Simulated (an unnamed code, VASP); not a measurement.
# Cross-check of SnO2 (P4_2/mnm) between VASP and the unnamed code, part 2 of 2

Aim: how closely do two programs agree when they are given the same cell, functional and k mesh? The cell is taken from a series of runs on this material, whose earlier steps may have relaxed, scaled, displaced or heated it; both programs get it as it stands.

VASP 6.6.1 and the unnamed code.

So far. Step 2 (VASP: single point, HSE06): The run ends at a pressure of -3.28 GPa, with forces up to 0.20 eV/Å.

### Step 3. The unnamed code: single point, HSE06

Level of this step: the unnamed code beside VASP: Kohn-Sham DFT, plane waves, HSE06 (unnamed code).

The unnamed code runs on its PAW soft_1 files.

The same cell, functional and mesh now go to the unnamed code.

File input.yaml:

```yaml
crystal:
  lattice:
    - [4.76781196, 4.76781196, 0.0]
    - [-4.76781196, 4.76781196, 0.0]
    - [0.0, 0.0, 3.21190258]
  atoms:
    - { symbol: Sn, position: [0.0, 0.5, 0.5] }
    - { symbol: Sn, position: [0.5, 0.0, 0.5] }
    - { symbol: Sn, position: [-7.580012114442e-21, -7.580012114442e-21, -7.032450299322e-22] }
    - { symbol: Sn, position: [0.5, 0.5, -7.032450299322e-22] }
    - { symbol: O, position: [0.004369130586315, 0.8063281017182, 0.4999212253525] }
    - { symbol: O, position: [0.5043691305863, 0.3063281017182, 0.4999212253525] }
    - { symbol: O, position: [0.9956308694137, 0.1936718982818, 0.5000787746475] }
    - { symbol: O, position: [0.4956308694137, 0.6936718982818, 0.5000787746475] }
    - { symbol: O, position: [0.3063281017182, 0.004369130586315, -7.877464750159e-05] }
    - { symbol: O, position: [0.8063281017182, 0.5043691305863, -7.877464750159e-05] }
    - { symbol: O, position: [0.1936718982818, 0.4956308694137, 7.877464750159e-05] }
    - { symbol: O, position: [0.6936718982818, 0.9956308694137, 7.877464750159e-05] }
basis:
  ecutwfc: 420.0
  ecutrho_ratio: 4
  xc_grid: 2
  fft_grid_basis: typed
  precision: f64
kpoints:
  mp_grid: { grid: [1, 1, 3] }
  band_path: { path: [VBM, CBM], npoints: 1 }
hamiltonian:
  xc: hse06
  pseudopotentials:
    kind: paw
    paw: { folder: soft_1, O: "soft_1/O.paw", Sn: "soft_1/Sn.paw" }
scf:
  max_iter: 100
  occupations: { method: fixed }
output:
  forces: true
checkpoint:
  write: "../host.hyb.run"
  compress: false
  write_wavefunctions: true
  write_every: 100000
```

Started as:

```sh
> dft run input.yaml --threads 8 --pin off --max-ram 18841MiB --backend cpu --events-out ev --progress --plain --runs-dir out
```

Numbers of over 12 decimals in the logs are rounded to 6 here.

The program printed:

```text
exact exchange: scf.exx.singularity resolves to wigner_seitz, which cuts the screened interaction at the faces of the exchange supercell's Wigner-Seitz cell, so that each pair interacts once, at the shortest of its separations (the periodic images that this leaves out come, for a point-like exchange hole, to about 0.114 eV on a filled level). The cut falls within the interaction's reach, and what an exchange supercel [...]
Engine: dft, aarch64-unknown-linux-gnu
Pseudopotentials: kind: paw
Pseudopotential: Sn, paw, valence charge 14, recommended cutoff 420 eV (normal), soft_1/Sn.paw
Pseudopotential: O, paw, valence charge 6, recommended cutoff 420 eV (normal), soft_1/O.paw
Functional definition: HSE06
  parameter a = 0.25
  parameter omega = 0.11/bohr
  exchange = pbe_x - a*pbe_x_sr(omega) + a*exact_x_sr(omega)
  correlation = pbe_c
davidson cushion auto → on  (no smearing: the cushion is to keep the highest requested band from converging to the state above it; pin scf.eigensolver.cushion to override)
Crystal: 12 atoms, lattice volume = 146.026 Å³
Basis set: ecut = 420 eV, 2875 PW (Γ), exchange–correlation on 96×96×48 points (8 copies of the dense FFT grid, shifted against one another)
Bands: 64, of which v1, the nominal top of the filled ones, is band 52 counted from 1 (51 counted from 0)
Symmetry: 8 space group operations
Space group: P21/c (ITA 14), of the structure as read, at distance tolerance 5.3e-5 Å
k-points: 2 of 3
Non-local potential: Sn, projectors of the file, l = 0: 2, l = 1: 2, l = 2: 2, l = 3: 1
Non-local potential: O, projectors of the file, l = 0: 2, l = 1: 2, l = 2: 1
PAW form: soft (Blöchl's): semilocal exchange-correlation on the pseudo side does not see the compensation charge
PAW frozen core: Sn, regenerated for the run's functional, and the local potential with it (the file was generated under x = pbe(κ = 0.804, μ = 0.219515), c = pbe(β = 0.066725))
PAW frozen core: O, regenerated for the run's functional, and the local potential with it (the file was generated under x = pbe(κ = 0.804, μ = 0.219515), c = pbe(β = 0.066725))
PAW one-centre angular grid: Sn, 590 points (default); XC on 64 Gauss nodes
PAW one-centre angular grid: O, 110 points (default); XC on 96 Gauss nodes
Initial density: superposition of atomic densities (chi_scale 0.1, normalization cell, long waves kept (reshape's long-wave potential 0.00 eV rms))
Initial wavefunctions: pseudopotential atomic-orbital guess
Functional: x = pbe(κ = 0.804, μ = 0.219515), c = pbe(β = 0.066725), warm-up for x = pbe(κ = 0.804, μ = 0.219515) + 0.25 (exact − pbe) at short range (hse, ω = 0.207870 Å⁻¹), c = pbe(β = 0.066725); HSE06 as pw.x's `hse` composes it (authors' and Libxc's form: `xc: wpbeh`)
SCF iter   1: F=—  HF=-28637.276272 eV  |F-HF|=—  |Δ(HF+E_count)|=         —  Δρ=8.11e-2  dr2=7.47e0  ethr=1.00e-1  ⟨swp⟩=5.0  Hψ=390  notcnv=0
preconditioner: auto → none  [insulator: Δε(μ)=1.490 eV  Ē_g=19.999 eV  n_scr=38 (ndim 8)  ℏωp=31.3 eV  f_vac=0.000]
SCF iter   2: F=—  HF=-28635.916465 eV  |F-HF|=—  |Δ(HF+E_count)|=    1.36e0  Δρ=4.37e-2  dr2=1.18e0  ethr=7.18e-3  ⟨swp⟩=3.5  Hψ=340  notcnv=0
SCF iter   3: F=—  HF=-28635.769072 eV  |F-HF|=—  |Δ(HF+E_count)|=   1.47e-1  Δρ=1.48e-2  dr2=2.26e-1  ethr=1.13e-3  ⟨swp⟩=3.0  Hψ=340  notcnv=0
SCF iter   4: F=—  HF=-28635.784004 eV  |F-HF|=—  |Δ(HF+E_count)|=   1.49e-2  Δρ=7.18e-3  dr2=4.40e-2  ethr=2.18e-4  ⟨swp⟩=3.0  Hψ=288  notcnv=0
iter 5 solved again at ethr=1.60e-6 eV; its pass at ethr=4.23e-5 eV (dr2=1.67e-3 eV) is discarded
SCF iter   5: F=—  HF=-28635.786005 eV  |F-HF|=—  |Δ(HF+E_count)|=   2.00e-3  Δρ=1.36e-3  dr2=1.58e-3  ethr=1.60e-6  ⟨swp⟩=5.0  Hψ=677  notcnv=0
SCF iter   6: F=-28635.786509 eV  HF=-28635.786523 eV  |F-HF|=1.36e-5  |Δ(HF+E_count)|=   5.17e-4  Δρ=2.12e-4  dr2=3.51e-5  ethr=1.52e-6  ⟨swp⟩=3.0  Hψ=325  notcnv=0
SCF 1 stopped early in 6 iterations: F = -28635.786509 eV  dr2 = 3.51e-5
  greatest PAW one-centre occupation: 0.996 electrons in one spin orbital (limit 2), on the Sn atom at site 3 (counted from 0), in its partial waves of l = 2
Initial density: handed on by an earlier stage of this run
Initial wavefunctions: those handed on with the density
Functional: x = pbe(κ = 0.804, μ = 0.219515) + 0.25 (exact − pbe) at short range (hse, ω = 0.207870 Å⁻¹), c = pbe(β = 0.066725); HSE06 as pw.x's `hse` composes it (authors' and Libxc's form: `xc: wpbeh`)
Exchange kernel: α = 0.2500, screened, ω = 0.2079 Å⁻¹, Wigner–Seitz truncation, v(0) = 728.3575 eV·Å³, q-mesh 1×1×3, nearest image of the exchange supercell L = 6.74 Å, pair-density grid 36×36×18, without the augmentation charges, whose exchange is taken in its separable form by FFT convolution over the k-point mesh (sized by the pseudopotential files, 45×45×24 at the most), smooth part of the exact exchange by density-matrix convolution
Frozen-core exchange: fock
SCF iter   1: F=—  HF=-28651.078939 eV  |F-HF|=—  |Δ(HF+E_count)|=         —  Δρ=9.36e-3  dr2=8.56e-2  ethr=3.38e-7  ⟨swp⟩=9.0  Hψ=743  notcnv=0
preconditioner: auto → none  [insulator: Δε(μ)=2.843 eV  Ē_g=22.251 eV  n_scr=38 (ndim 8)  ℏωp=31.3 eV  f_vac=0.033]
SCF iter   2: F=—  HF=-28651.050573 eV  |F-HF|=—  |Δ(HF+E_count)|=   2.84e-2  Δρ=2.60e-3  dr2=9.97e-3  ethr=3.38e-7  ⟨swp⟩=5.0  Hψ=528  notcnv=0
SCF iter   3: F=—  HF=-28651.094551 eV  |F-HF|=—  |Δ(HF+E_count)|=   4.40e-2  Δρ=1.27e-3  dr2=1.92e-3  ethr=3.38e-7  ⟨swp⟩=5.0  Hψ=546  notcnv=0
SCF iter   4: F=—  HF=-28651.093938 eV  |F-HF|=—  |Δ(HF+E_count)|=   6.13e-4  Δρ=8.52e-5  dr2=6.92e-5  ethr=3.38e-7  ⟨swp⟩=3.0  Hψ=405  notcnv=0
SCF iter   5: F=—  HF=-28651.094438 eV  |F-HF|=—  |Δ(HF+E_count)|=   4.99e-4  Δρ=1.45e-4  dr2=2.75e-5  ethr=3.87e-9  ⟨swp⟩=5.5  Hψ=553  notcnv=0  defer=1
SCF iter   6: F=-28651.094423 eV  HF=-28651.094430 eV  |F-HF|=6.96e-6  |Δ(HF+E_count)|=   8.30e-6  Δρ=7.37e-6  dr2=1.62e-6  ethr=3.87e-9  ⟨swp⟩=4.0  Hψ=431  notcnv=0
SCF 2 stopped early in 6 iterations: F = -28651.094423 eV  dr2 = 1.62e-6
  Residual-converged pass: ⟨swp⟩=4.0  Hψ=315  notcnv=0  max |occ|·‖R‖ = 6.5e-6 eV (tolerance 6.7e-6 eV)  dr2=1.62e-6  dr2_onsite=3.58e-8  max |Δocc| = 0.0e0
  greatest PAW one-centre occupation: 0.996 electrons in one spin orbital (limit 2), on the Sn atom at site 1 (counted from 0), in its partial waves of l = 2
hybrid outer 1: dexx = +4.892e-2 eV, tail = 2.05e-4 eV
Exchange kernel: α = 0.2500, screened, ω = 0.2079 Å⁻¹, Wigner–Seitz truncation, v(0) = 728.3575 eV·Å³, q-mesh 1×1×3, nearest image of the exchange supercell L = 6.74 Å, pair-density grid 36×36×18, without the augmentation charges, whose exchange is taken in its separable form by FFT convolution over the k-point mesh (sized by the pseudopotential files, 45×45×24 at the most), smooth part of the exact exchange by density-matrix convolution
Frozen-core exchange: fock
SCF iter   1: F=—  HF=-28651.092587 eV  |F-HF|=—  |Δ(HF+E_count)|=         —  Δρ=7.86e-5  dr2=5.66e-6  ethr=9.86e-7  ⟨swp⟩=3.5  Hψ=305  notcnv=0
preconditioner: auto → none  [insulator: Δε(μ)=2.830 eV  Ē_g=22.283 eV  n_scr=38 (ndim 8)  ℏωp=31.3 eV  f_vac=0.038]
SCF iter   2: F=—  HF=-28651.092593 eV  |F-HF|=—  |Δ(HF+E_count)|=   6.14e-6  Δρ=2.60e-5  dr2=6.54e-7  ethr=4.68e-9  ⟨swp⟩=5.0  Hψ=471  notcnv=0
SCF iter   3: F=—  HF=-28651.092593 eV  |F-HF|=—  |Δ(HF+E_count)|=   3.08e-8  Δρ=9.81e-6  dr2=6.55e-8  ethr=4.63e-10  ⟨swp⟩=2.0  Hψ=282  notcnv=0
SCF iter   4: F=—  HF=-28651.092594 eV  |F-HF|=—  |Δ(HF+E_count)|=   3.32e-7  Δρ=7.14e-6  dr2=4.81e-8  ethr=4.05e-11  ⟨swp⟩=4.5  Hψ=469  notcnv=0
SCF iter   5: F=-28651.092594 eV  HF=-28651.092594 eV  |F-HF|=4.55e-10  |Δ(HF+E_count)|=   1.52e-8  Δρ=6.58e-7  dr2=7.49e-10  ethr=4.05e-11  ⟨swp⟩=3.0  Hψ=322  notcnv=0
SCF 3 converged in 5 iterations: F = -28651.092594 eV  dr2 = 7.49e-10
  Residual-converged pass: ⟨swp⟩=4.0  Hψ=327  notcnv=0  max |occ|·‖R‖ = 1.1e-6 eV (tolerance 1.1e-6 eV)  dr2=6.99e-10  dr2_onsite=1.93e-11  max |Δocc| = 0.0e0
hybrid outer 2: dexx = +4.352e-6 eV, tail = 7.85e-8 eV, Δε = 4.32e-3 eV (about 1.08e-4 eV left of the loop's levels), ΔF = 2.75e-3 eV/Å (tail 6.58e-4)
NSCF: frozen V_eff on 68 k-points
NSCF: frozen V_eff on 68 k-points
[...]
hybrid SCF converged: 2 outer / 11 inner (+6 warm-up), last move |dexx| = 4.35e-6 eV, tail = 7.85e-8 eV
Stability not checked: this state was not tested for a lower state beside it, because the functional holds exact exchange (a hybrid, or Hartree-Fock), whose exchange loop this test does not read (fock_operator; see scf.lower_state_search)
Free energy (F): -28651.092592 eV
Frozen-core exchange: fock
Harris-Foulkes:  -28651.092592 eV  (|F-HF|=4.55e-10)
Internal energy: -28651.092592 eV  (E = F + TS)
E sigma→0 (E₀):  -28651.092592 eV
Fermi energy:    7.931207 eV
--- Per-component energies (eV) ---
  E_band       = -464.436760
  E_kinetic    = 2042.156853
  E_local      = -6386.793171  (includes V_loc(G=0)·N_el)
  E_nonlocal   = 980.443562
  E_hartree    = 2917.168176
  E_xc         = -858.806749
  E_vxc        = -835.891776  (∫ρ·V_xc dr)
  E_exx        = -304.283960  (= α·E_x^exact, valence–valence)
  E_paw        = -18728.494033  (= ΣΔE_a)
  E_vpaw       = -1490.125323  (= ΣTr[D̂ρ^β])
  E_aug_tail   = 0.007803  (compensation charges beyond the density's cutoff)
  E_ewald      = -8313.313295
  E_core_change = 0.822226  (= ΣΔE_core)
  E_smearing   = -0.000000  (= −TS)
  E_closure    = -0.000004  (closes the sum)
  Σ components = -28651.092592   (vs F -28651.092592, Δ=0.00e0)
--- Forces (eV/Å), atoms counted from 1 ---
  atom   1  Sn     0.00000000     0.00000000     0.00000000
  atom   2  Sn     0.00000000     0.00000000     0.00000000
  atom   3  Sn     0.00000000     0.00000000     0.00000000
  atom   4  Sn     0.00000000     0.00000000     0.00000000
  atom   5  O     -0.17751655     0.14114919     0.00289573
  atom   6  O     -0.17751655     0.14114919     0.00289573
  atom   7  O      0.17751655    -0.14114919    -0.00289573
  atom   8  O      0.17751655    -0.14114919    -0.00289573
  atom   9  O      0.17751655     0.14114919     0.00289573
  atom  10  O      0.17751655     0.14114919     0.00289573
  atom  11  O     -0.17751655    -0.14114919    -0.00289573
  atom  12  O     -0.17751655    -0.14114919    -0.00289573
  max |Σ_I F_I| component: 5.55e-17 eV/Å
--- Band table (eV) ---
  k-point 0: bands = [... 48 lower, 6.9758, 7.2212, 7.2387, 7.9312, 10.7615, 14.5468, 14.5468, 15.9545, ... 2 higher]
  k-point 1: bands = [... 48 lower, 7.0316, 7.0624, 7.1514, 7.1514, 14.4829, 14.8034, 14.8034, 16.8727, ... 2 higher]
  guard bands above this table: 6 of the run's 64 bands. The solve was not asked for them (output.publish_guard_bands: true or output.eigenvalues: true publishes all)
```

The job ended after 7.4 min (8 threads of Arm Neoverse V1, shared host; peak memory 0.83 GiB).

The column dr2 measures how far the density is from self-consistency, as an energy; F and HF (Harris–Foulkes) agree once it is small.

### Step 4. Comparison

Known differences besides the potentials themselves: exact exchange at q = 0 is treated differently, which shows on coarse meshes; VASP keeps PBE cores, the unnamed code makes them for the functional; fixed occupations in the unnamed code, narrow Gaussian smearing in VASP; the cutoff is 420 eV in the unnamed code and 520 eV in VASP; VASP takes a coarser grid for exact exchange (PRECFOCK = Fast). Total energies have different zeros and are not compared.

The two programs side by side:

| quantity | unnamed code | VASP | difference |
| --- | --- | --- | --- |
| gap on the k mesh (eV) | 2.830 | 2.853 | -0.023 |

Forces on 7 of the 12 atoms, those with the largest forces and the largest differences (eV/Å; atoms numbered as in POSCAR):

| atom | unnamed code x, y, z | VASP x, y, z |
| --- | --- | --- |
| O5 | -0.178, 0.141, 0.003 | -0.157, 0.123, 0.003 |
| O6 | -0.178, 0.141, 0.003 | -0.157, 0.123, 0.003 |
| O7 | 0.178, -0.141, -0.003 | 0.157, -0.123, -0.003 |
| O8 | 0.178, -0.141, -0.003 | 0.157, -0.123, -0.003 |
| O9 | 0.178, 0.141, 0.003 | 0.157, 0.123, 0.003 |
| O10 | 0.178, 0.141, 0.003 | 0.157, 0.123, 0.003 |
| O12 | -0.178, -0.141, -0.003 | -0.157, -0.123, -0.003 |

The forces differ by 13 meV/Å r.m.s., which is 13.8 % of the r.m.s. force of 0.094 eV/Å (both taken over all components). A gap on the mesh is an upper bound, since the band edges may lie between its points.

### Step 5. Summary of results

```yaml
r_m_s_force_difference_single_point_hse06: 13 meV/Å
```

What this shows: The r.m.s. force difference is 13 meV/Å (single point, HSE06), beyond the 12 meV/Å picked in this series as the mark of a large difference. What causes the difference of the single point, HSE06 pair stays open here. How closely two codes agree says nothing of how well the functional describes the real material.

[Lines on the potential files, build, host, timing and source positions are cut from VASP's logs without a mark.]

[Logs are printed without paths, hosts, clocks, repeated set-up lines and the standing remarks that a program may print on its own settings, such as how far it seeks lower states.]

[Hosts, paths, dates, database ids (printed as entryN), source tags and the programs' standing remarks are cut or masked in the printed files.]

[VASP runs that did not converge can be left out without a line of their own.]
